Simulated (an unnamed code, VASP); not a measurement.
# YSi2Ru2: VASP beside the unnamed code, part 2 of 2

Wanted: the spread between two codes on one cell, functional and k mesh. The cell is taken from a series of VASP runs on this material, whose earlier steps may have relaxed, scaled or displaced it; both programs get it as it stands.

VASP 6.6.1 and the unnamed code.

So far: The starting structure; VASP: relaxation of cell and atoms, PBEsol with D3(BJ).

### 3. The unnamed code: relaxation of cell and atoms, PBEsol with D3(BJ)

Level of this step: the unnamed code beside VASP: Kohn-Sham DFT, plane waves, PBEsol with D3(BJ) (unnamed code).

The unnamed code runs on its default PAW (the set named soft_2) files.

The same cell, functional, mesh and smearing now go to the unnamed code, which takes its cutoff from its data sets.

Contents of input.yaml:

```yaml
crystal:
  lattice:
    - [-2.0508401506, 2.0508401506, 4.6965465431]
    - [2.0508401506, -2.0508401506, 4.6965465431]
    - [2.0508401506, 2.0508401506, -4.6965465431]
  atoms:
    - { symbol: Ru, position: [0.25, 0.75, 0.5] }
    - { symbol: Ru, position: [0.75, 0.25, 0.5] }
    - { symbol: "Y", position: [0.0, 0.0, 0.0] }
    - { symbol: Si, position: [0.6298833005, 0.6298833005, 0.0] }
    - { symbol: Si, position: [0.3701166995, 0.3701166995, 0.0] }
hamiltonian:
  xc: pbesol
  pseudopotentials: { kind: paw }
  dispersion: d3bj
kpoints:
  mp_grid: { grid: [10, 10, 10] }
scf:
  occupations: { method: methfessel_paxton, width: 0.15 }
relax:
  f_tol: 0.01
  max_steps: 60
  cell: { stress_tol: 0.05 }
output:
  forces: true
  stress: true
```

Started as:

```sh
$ dft run input.yaml --threads 4 --pin off --max-ram 9216MiB --backend cpu --events-out ev --progress --plain --runs-dir out
```

Numbers of over 12 decimals in the logs are rounded to 6 here.

The program printed:

```text
Engine: dft, aarch64-unknown-linux-gnu
Pseudopotentials: kind: paw
Pseudopotential: Ru, paw, valence charge 16, recommended cutoff 420 eV (normal), Ru.paw
Pseudopotential: Y, paw, valence charge 11, recommended cutoff 420 eV (normal), Y.paw
Pseudopotential: Si, paw, valence charge 4, recommended cutoff 420 eV (normal), Si.paw
Functional definition: PBEsol
  exchange = pbesol_x
  correlation = pbesol_c
Crystal: 5 atoms, lattice volume = 79.014 Å³
Basis set: ecut = 420 eV, 1555 PW (Γ), exchange–correlation on 80×80×80 points (8 copies of the dense FFT grid, shifted against one another)
Bands: 31, of which v1, the nominal top of the filled ones, is band 26 counted from 1 (25 counted from 0)
Symmetry: 16 space group operations
Space group: I4/mmm (ITA 139), of the structure as read, at distance tolerance 4.3e-5 Å
k-points: 102 of 1000
Non-local potential: Ru, projectors of the file, l = 0: 3, l = 1: 2, l = 2: 2, l = 3: 1
Non-local potential: Y, projectors of the file, l = 0: 3, l = 1: 2, l = 2: 2, l = 3: 1
Non-local potential: Si, projectors of the file, l = 0: 2, l = 1: 2, l = 2: 2
PAW form: soft (Blöchl's): semilocal exchange-correlation on the pseudo side does not see the compensation charge
PAW frozen core: Ru, regenerated for the run's functional, and the local potential with it (the file was generated under x = pbe(κ = 0.804, μ = 0.219515), c = pbe(β = 0.066725))
PAW frozen core: Y, regenerated for the run's functional, and the local potential with it (the file was generated under x = pbe(κ = 0.804, μ = 0.219515), c = pbe(β = 0.066725))
PAW frozen core: Si, regenerated for the run's functional, and the local potential with it (the file was generated under x = pbe(κ = 0.804, μ = 0.219515), c = pbe(β = 0.066725))
PAW one-centre angular grid: Ru, 590 points (default); XC on 64 Gauss nodes
PAW one-centre angular grid: Y, 590 points (default); XC on 64 Gauss nodes
PAW one-centre angular grid: Si, 110 points (default); XC on 64 Gauss nodes
Initial density: superposition of atomic densities (neutral atoms: chi_scale 0, normalization atom), corrected by the library's trained network
Initial wavefunctions: pseudopotential atomic-orbital guess
Functional: x = pbesol(κ = 0.804, μ = 0.123457), c = pbesol(β = 0.046)
SCF iter   1: F=—  HF=-16678.130480 eV  |F-HF|=—  |Δ(HF+E_count)|=         —  Δρ=6.60e-3  dr2=3.50e-2  ethr=1.77e-3  ⟨swp⟩=5.3  Hψ=12388  notcnv=0
preconditioner: auto → Kerker (q_TF=auto, 2.536 Å⁻¹)  [metal: Δε(μ)=0.013 eV  Ē_g=9.350 eV  σ=0.150 eV  W_gap=0.08  n_scr=22 (ndim 8)  ℏωp=24.0 eV  f_vac=0.000  D(μ)=2.64/eV (n_scr^D=14)]
SCF iter   2: F=—  HF=-16678.124358 eV  |F-HF|=—  |Δ(HF+E_count)|=   6.12e-3  S|Δr|=    0.00e0  Δρ=2.81e-3  dr2=6.80e-3  ethr=6.85e-5  ⟨swp⟩=1.1  Hψ=4062  notcnv=0
SCF iter   3: F=—  HF=-16678.122745 eV  |F-HF|=—  |Δ(HF+E_count)|=   1.61e-3  S|Δr|=    0.00e0  Δρ=5.80e-4  dr2=4.11e-4  ethr=1.33e-5  ⟨swp⟩=2.0  Hψ=4307  notcnv=0
SCF iter   4: F=—  HF=-16678.122646 eV  |F-HF|=—  |Δ(HF+E_count)|=   9.90e-5  S|Δr|=    0.00e0  Δρ=1.27e-4  dr2=1.23e-5  ethr=8.05e-7  ⟨swp⟩=2.0  Hψ=4552  notcnv=0
SCF iter   5: F=—  HF=-16678.122649 eV  |F-HF|=—  |Δ(HF+E_count)|=   2.63e-6  S|Δr|=    0.00e0  Δρ=3.50e-5  dr2=1.17e-6  ethr=2.42e-8  ⟨swp⟩=2.3  Hψ=5642  notcnv=0
SCF iter   6: F=-16678.122649 eV  HF=-16678.122649 eV  |F-HF|=4.72e-8  |Δ(HF+E_count)|=   2.61e-7  S|Δr|=    0.00e0  Δρ=8.88e-6  dr2=8.25e-8  ethr=1.96e-10  ⟨swp⟩=3.0  Hψ=12894  notcnv=0
SCF 1 converged in 6 iterations: F = -16678.122649 eV  dr2 = 8.25e-8
  greatest PAW one-centre occupation: 0.999 electrons in one spin orbital (limit 2), on the Ru atom at site 1 (counted from 0), in its partial waves of l = 0
relax step   1: F+E_penalty+E_count = -16678.12264859 eV  Δ(F+E_penalty+E_count) = +0.000e0 eV  max|allowed force component| = 3.501e-2 eV/Å  Δτ_max = 0.0000 Å  P = -0.104 GPa  Ω = 79.014 Å³  (6 SCF iters, dr2 threshold 1.00e-7 eV, accepted)
[...]
relax step   2: F+E_penalty+E_count = -16678.12271302 eV  Δ(F+E_penalty+E_count) = -6.443e-5 eV  max|allowed force component| = 1.234e-2 eV/Å  Δτ_max = 0.0010 Å  P = +0.007 GPa  Ω = 78.983 Å³  energy of the carried Pulay correction = +6.588e-6 eV  (3 SCF iters, dr2 threshold 7.66e-8 eV, accepted)
[...]
relax step   3: F+E_penalty+E_count = -16678.12271333 eV  Δ(F+E_penalty+E_count) = -3.148e-7 eV  max|allowed force component| = 3.099e-3 eV/Å  Δτ_max = 0.0010 Å  P = -0.031 GPa  Ω = 79.013 Å³  energy of the carried Pulay correction = +9.862e-8 eV  (5 SCF iters, dr2 threshold 9.52e-9 eV, accepted)
[...]
relax step   4: F+E_penalty+E_count = -16678.12271491 eV  Δ(F+E_penalty+E_count) = -1.576e-6 eV  max|allowed force component| = 3.079e-3 eV/Å  Δτ_max = 0.0000 Å  P = -0.031 GPa  Ω = 79.013 Å³  stress off target by 3.90e-2 GPa  SCF on the basis re-selected at this cell (its energy is not comparable with the rows above)  (4 SCF iters)
basis re-selected at this cell: Δ(F+E_penalty+E_count) = -1.576e-6 eV, ΔP = -0.000 GPa vs the last step (what re-selecting the basis moved, of the pressure what is left beyond the Pulay correction that the steps carried, after the strain that the cell walked since its last selection, with what the two solves' SCF thresholds leave and, on support functions, any second-order correction that the steps lacked; it is no m [...]
SCF converged after 4 iterations
Stability not checked: this state was not tested for a lower state beside it, because cold or Methfessel-Paxton smearing, or corrected tetrahedra, fill the levels in a way that the test cannot read (fill_not_monotonic; see scf.lower_state_search)
Free energy (F): -16678.122715 eV
Harris-Foulkes:  -16678.122715 eV  (|F-HF|=1.09e-11)
Internal energy: -16678.123119 eV  (E = F + TS)
E sigma→0 (E₀):  -16678.122816 eV
Entropy (-TS):   0.000404 eV (0.081 meV/atom)
Fermi energy:    15.343358 eV
--- Per-component energies (eV) ---
  E_band       = -318.650269
  E_kinetic    = 1432.048531
  E_local      = -4494.096403  (includes V_loc(G=0)·N_el)
  E_nonlocal   = 794.992091
  E_hartree    = 1617.329493
  E_xc         = -667.810208
  E_vxc        = -779.388809  (∫ρ·V_xc dr)
  E_paw        = -10571.967887  (= ΣΔE_a)
  E_vpaw       = -506.864320  (= ΣTr[D̂ρ^β])
  E_aug_tail   = -0.000375  (compensation charges beyond the density's cutoff)
  E_ewald      = -4786.906802
  E_disp       = -2.430044  (pairwise vdW)
  E_core_change = 0.718486  (= ΣΔE_core)
  E_smearing   = 0.000404  (= −TS)
  E_closure    = 0.000000  (closes the sum)
  Σ components = -16678.122715   (vs F -16678.122715, Δ=0.00e0)
--- Forces (eV/Å), atoms counted from 1 ---
  atom   1  Ru     0.00000000     0.00000000     0.00000000
  atom   2  Ru    -0.00000000     0.00000000     0.00000000
  atom   3  Y      0.00000000     0.00000000     0.00000000
  atom   4  Si     0.00000000     0.00000000    -0.00307927
  atom   5  Si     0.00000000    -0.00000000     0.00307927
  max |Σ_I F_I| component: 5.20e-18 eV/Å
--- Stress (GPa, compression-positive) ---
       -0.027064       0.000000       0.000000
        0.000000      -0.027064       0.000000
       -0.000000      -0.000000      -0.039050
  P = ⅓ Tr σ = -0.0311 GPa (-0.311 kbar)
--- Relaxed structure (3 steps of the walk, 3 accepted, 1 SCFs on fresh bases) ---
  F+E_penalty+E_count = -16678.12271491 eV   max|allowed force component| = 3.079e-3 eV/Å   (the final SCF, on the basis selected at the relaxed cell)
  cell:  # Å, volume = 79.0132 Å³
    - [-2.050791, 2.050791, 4.696745]
    - [2.050791, -2.050791, 4.696745]
    - [2.050791, 2.050791, -4.696745]
  atoms:
    - { symbol: Ru, position: [0.25, 0.75, 0.5] }
    - { symbol: Ru, position: [0.75, 0.25, 0.5] }
    - { symbol: Y, position: [0, 0, 0] }
    - { symbol: Si, position: [0.630095, 0.630095, 0] }
    - { symbol: Si, position: [0.369905, 0.369905, 0] }
```

Run time: 14 s. Hardware: 4 threads of Arm Neoverse V2, shared host; peak memory 0.55 GiB.

### 4. Comparison

Known differences besides the potentials themselves: both relaxations stop at a tolerance, which leaves soft axes loose, and VASP keeps its plane-wave basis; the data sets hold 51 valence electrons in the unnamed code (default PAW (the set named soft_2) files) and 47 in VASP; the cutoff is 420 eV in the unnamed code and 450 eV in VASP; the unnamed code makes its cores anew for this functional, VASP keeps those of its PBE data sets; VASP leaves aspherical gradient terms in its spheres out (LASPH is not set), the unnamed code keeps them; the unnamed code adds a Pulay correction to the stress that steers its cell, VASP none. Total energies have different zeros and are not compared.

Both answers:

```
                                         quantity  unnamed  VASP  difference
                                      volume (Å³)   79.01  78.98     +0.04 %
edge a after relaxation, in the typed setting (Å)   5.520  5.519     +0.02 %
```

The walks stopped with -0.03 GPa left in the unnamed code and 0.03 GPa in VASP; each walk ends within a tolerance, so the volume difference is uncertain by about these residues over the bulk modulus, most in soft cells.

### 5. Outcome

```
difference in volume (relaxation of cell and atoms, PBEsol with D3(BJ)) : 0.036 %
```

In words: The difference in volume is 0.036 % (relaxation of cell and atoms, PBEsol with D3(BJ)), within the 1.2 % picked in this series as the mark of a large difference, as far as the stopping tolerances let one tell. How closely two codes agree says nothing of how well the functional describes the real material.

[Lines on the potential files, build, host, timing and source positions are cut from VASP's logs without a mark.]

[Logs are printed without paths, hosts, clocks, repeated set-up lines and the standing remarks that a program may print on its own settings, such as how far it seeks lower states.]

[Hosts, paths, dates, database ids (printed as entryN), source tags and the programs' standing remarks are cut or masked in the printed files.]
